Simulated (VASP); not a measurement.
# Ti3Cl in VASP: further runs

The runs below take Ti3Cl through single point, with PBE.

Program: VASP 6.6.1. These are calculated values, not measurements. Logs are shortened: lines on timing, memory, paths and dates and some standing lists are left out, and cuts for length are marked.

### Step 1. The cell of the first run

The cell holds a slab with vacuum, 4 atoms: a = 2.908 Å, b = 2.908 Å, c = 19.306 Å, α = 90.00°, β = 90.00°, γ = 90.00°.

### Step 2. Single point, PBE

Input file INCAR:

```
SYSTEM = Ti3Cl
  ALGO = Normal
  DIPOL = 0.5 0.5 0.354
  EDIFF = 1E-6
  ENCUT = 400
  GGA = PE
  GGA_COMPAT = .False.
  IDIPOL = 3
  ISIF = 2
  ISMEAR = 0
  ISYM = 0
  LASPH = .True.
  LCHARG = .False.
  LDIPOL = .True.
  LREAL = .False.
  LWAVE = .False.
  NBANDS = 30
  NELM = 120
  NELMDL = -8
  PREC = Accurate
  SIGMA = 0.1
```

Input file KPOINTS:

```
k-points
0
Gamma
  9 9 1
  0 0 0
```

Input file POSCAR:

```
Ti3Cl
1.0
    2.9075446952      0.0000000000      0.0000000000
    0.0000000000      2.9075446952      0.0000000000
    0.0000000000      0.0000000000     19.3059824261
Ti Cl
3 1
Direct
    0.5000000000      0.5000000000      0.2071896634
    0.0000000000      0.0000000000      0.3057583540
    0.5000000000      0.5000000000      0.4043297178
    0.8333333333      0.8333333333      0.4995169785
```

Potentials or basis: VASP PAW PBE potentials, release 64 (Ti_sv, Cl).

Launch:

```sh
cat potpaw_PBE.64/Ti_sv/POTCAR potpaw_PBE.64/Cl/POTCAR > POTCAR
mpirun -np 1 vasp_std > vasp.out
```

OUTCAR:

```text
SYSTEM = Ti3Cl
   EDIFF = 1E-6
   ENCUT = 400
   GGA = PE
   ISIF = 2
   ISMEAR = 0
   ISYM = 0
   LASPH = .True.
   LREAL = .False.
   NELM = 120
   NELMDL = -8
   PREC = Accurate

 ion  position               nearest neighbor table
   1  0.500  0.500  0.207-   2 2.80   2 2.80   2 2.80   2 2.80
   2  0.000  0.000  0.306-   1 2.80   1 2.80   1 2.80   1 2.80   3 2.80   3 2.80   3 2.80   3 2.80

   3  0.500  0.500  0.404-   4 2.29   2 2.80   2 2.80   2 2.80   2 2.80
   4  0.833  0.833  0.500-   3 2.29

IMPORTANT INFORMATION: All symmetrisations will be switched off!
NOSYMM: (Re-)initialisation of all symmetry stuff for point group C_1.

----------------------------------------------------------------------------------------

                                     Primitive cell

  volume of cell :     163.2092

  direct lattice vectors                    reciprocal lattice vectors
     2.907544695  0.000000000  0.000000000     0.343932804  0.000000000  0.000000000
     0.000000000  2.907544695  0.000000000     0.000000000  0.343932804  0.000000000
     0.000000000  0.000000000 19.305982426     0.000000000  0.000000000  0.051797416

  length of vectors
     2.907544695  2.907544695 19.305982426     0.343932804  0.343932804  0.051797416

  position of ions in fractional coordinates (direct lattice)
     0.500000000  0.500000000  0.207189663
     0.000000000  0.000000000  0.305758354
     0.500000000  0.500000000  0.404329718
     0.833333333  0.833333333  0.499516978

  ion indices of the primitive-cell ions
   primitive index   ion index
                 1           1
                 2           2
                 3           3
                 4           4

----------------------------------------------------------------------------------------

 KPOINTS: k-points

Automatic generation of k-mesh.
 Grid dimensions read from file:
 generate k-points for:    9    9    1

 Generating k-lattice:

  Cartesian coordinates                     Fractional coordinates (reciprocal lattice)
     0.038214756  0.000000000  0.000000000     0.111111111  0.000000000  0.000000000
     0.000000000  0.038214756  0.000000000     0.000000000  0.111111111  0.000000000
     0.000000000  0.000000000  0.051797416     0.000000000  0.000000000  1.000000000

  Length of vectors
     0.038214756  0.038214756  0.051797416
[... 57 lines left out ...]
   NSW    =      0    number of steps for IOM
   IBRION =     -1    ionic relax: 0-MD 1-quasi-New 2-CG
   NFREE  =      0    steps in history (QN), initial steepest desc. (CG)
   ISIF   =      2    stress and relaxation
   ISYM   =      0    0-nonsym 1-usesym 2-fastsym
   POTIM  = 0.5000    time-step for ionic-motion
   TEBEG  =    0.0;   TEEND  =   0.0 temperature during run
   PSTRESS=    0.0 pullay stress
   NELECT =      43.0000    total number of electrons
   NUPDOWN=      -1.0000    fix difference up-down
   EMIN   =  10.00;   EMAX   =-10.00  energy-range for DOS
   EFERMI =   0.00;   METHOD = LEGACY
   ISMEAR =     0;   SIGMA  =   0.10  broadening in eV -4-tet -1-fermi 0-gaus
   EFERMI_NEDOS =   21; number of points for ismear=-14 and -15
   IALGO  =     38    algorithm
   IMIX   =      4    mixing-type and parameters
     AMIX     =   0.40;   BMIX     =  1.00
     AMIX_MAG =   1.60;   BMIX_MAG =  1.00
  volume/ion in A,a.u.               =      40.80       275.35
  Fermi-wavevector in a.u.,A,eV,Ry     =   1.049501  1.983269 14.986161  1.101452
  Thomas-Fermi vector in A             =   2.184466
   LORBIT       =      0    0 simple, 1 ext, 2 COOP (PROOUT), +10 PAW based schemes
   GGA     = PE    functional components
   LHFCALC =     F    Hartree Fock is set to
   AEXX    =    0.0000 exact exchange contribution
   IVDW    =     0    specifies the selected vdW correction
   LEPSILON=     F    determine dielectric tensor
   LRPA    =     F    only Hartree local field effects (RPA)
 non-spin polarized calculation
 Gauss-broadening in eV      SIGMA  =   0.10
  energy-cutoff  :      400.00
  volume of cell :      163.21
 maximum number of plane-waves:      2987
   NGX =  9   NGY =  9   NGZ = 63

 dipolmoment           0.000000      0.000000     -0.014609 electrons x Angstroem

 number of electron      43.0000018 magnetization

 dipolmoment           0.000000      0.000000      0.060452 electrons x Angstroem

 Free energy of the ion-electron system (eV)
  ---------------------------------------------------
  ext. energy  EPLUGINS =         0.00000000
  ---------------------------------------------------
  free energy    TOTEN  =       -25.61756745 eV

  energy without entropy =      -25.58004131  energy(sigma->0) =      -25.59880438

 E-fermi :   0.8427     XC(G=0):  -5.5052

 val. band max:        0.8362372133   @ k =   0.0000   0.0000   0.0000
 cond. band min:       0.8772185329   @ k =   0.0000   0.1111   0.0000
 fundamental gap:      0.0409813195
 Fermi energy:         0.8427121954

 k-point     1 :       0.0000    0.0000    0.0000
  band No.  band energies     occupation
      1     -56.1724      2.00000
      2     -55.9368      2.00000
      3     -55.5128      2.00000
      4     -32.5444      2.00000
      5     -32.3479      2.00000
      6     -32.2647      2.00000
[... 781 lines left out ...]
     29       3.1746      0.00000
     30       3.3476      0.00000

 [... further k-points ...]

------------------------ aborting loop because EDIFF is reached ----------------------------------------

 vacuum level on the upper side and lower side of the slab       (xc-potential included)         0.451        -0.857

  FORCE on cell =-STRESS in cart. coord.  units (eV):
  Direction    XX          YY          ZZ          XY          YZ          ZX
  --------------------------------------------------------------------------------------
  -------------------------------------------------------------------------------------
  Total        2.5907931      2.5907938      1.1152471      0.6735332      0.6806177      0.6806191
  in kB       25.4330600     25.4330662     10.9480551      6.6118785      6.6814255      6.6814395
  external PRESSURE =      20.6047271 kB  Pullay stress =       0.0000000 kB

 VOLUME and BASIS-vectors are now :
 -----------------------------------------------------------------------------
  energy-cutoff  :      400.00
  volume of cell :      163.21
      direct lattice vectors                 reciprocal lattice vectors
     2.907544695  0.000000000  0.000000000     0.343932804  0.000000000  0.000000000
     0.000000000  2.907544695  0.000000000     0.000000000  0.343932804  0.000000000
     0.000000000  0.000000000 19.305982426     0.000000000  0.000000000  0.051797416

 POSITION                                       TOTAL-FORCE (eV/Angst)
 -----------------------------------------------------------------------------------
      1.45377      1.45377      4.00000         0.029461      0.029461      0.038400
      0.00000      0.00000      5.90297        -0.013210     -0.013210     -0.817141
      1.45377      1.45377      7.80598        -0.435507     -0.435507      0.773075
      2.42295      2.42295      9.64367         0.419256      0.419255      0.005666
 -----------------------------------------------------------------------------------
    total drift:                               -0.000292     -0.000291      0.000116

  FREE ENERGIE OF THE ION-ELECTRON SYSTEM (eV)
  ---------------------------------------------------
  free  energy   TOTEN  =       -25.6175674483 eV

  energy  without entropy=      -25.5800413064  energy(sigma->0) =      -25.59880438

 vacuum level on the upper side and lower side of the slab         5.668         4.294
```

OSZICAR:

```text
N       E                     dE             d eps       ncg     rms          rms(c)
DAV:   1     0.466840299170E+03    0.46684E+03   -0.20431E+04  2756   0.120E+03
DAV:   2     0.372779567785E+02   -0.42956E+03   -0.41676E+03  2722   0.408E+02
DAV:   3    -0.222884368658E+02   -0.59566E+02   -0.58096E+02  4398   0.132E+02
[... 22 lines left out ...]
DAV:  26    -0.256175373218E+02   -0.34592E-04   -0.33147E-06  2248   0.784E-03    0.856E-03
DAV:  27    -0.256175561398E+02   -0.18818E-04   -0.29925E-06  2110   0.703E-03    0.450E-03
DAV:  28    -0.256175631825E+02   -0.70427E-05   -0.89154E-07  1960   0.497E-03    0.227E-03
DAV:  29    -0.256175669800E+02   -0.37975E-05   -0.63316E-07  1788   0.414E-03    0.708E-04
DAV:  30    -0.256175674483E+02   -0.46834E-06   -0.10910E-07  1508   0.213E-03
   1 F= -.25617567E+02 E0= -.25598804E+02  d E =-.375261E-01
```

stdout:

```text
POSCAR found type information on POSCAR TiCl
 POSCAR found :  2 types and       4 ions
 scaLAPACK will be used
 LDA part: xc-table for (Slater+PW92), standard interpolation
 POSCAR, INCAR and KPOINTS ok, starting setup
 FFT: planning ... GRIDC
 FFT: planning ... GRID_SOFT
 FFT: planning ... GRID
 WAVECAR not read
 entering main loop
```

It took 3.8 min on 1 thread of Intel Xeon 8481C, shared host; peak memory 0.28 GiB.

Results:

```yaml
Free_energy: -25.6176 eV
Largest_force: 0.988 eV/Å
Band_gap_on_the_k_mesh: zero (an odd number of electrons rules out a gap without spin polarisation)
```

Forces in eV/Å, atoms in the order of the input:
```
Ti   0.029  0.029  0.038
Ti  -0.013 -0.013 -0.817
Ti  -0.436 -0.436  0.773
Cl   0.419  0.419  0.006
```

(Continued in part 2 of 2.)

The gap in the log of VASP goes by the Fermi energy; the results here count the filled bands.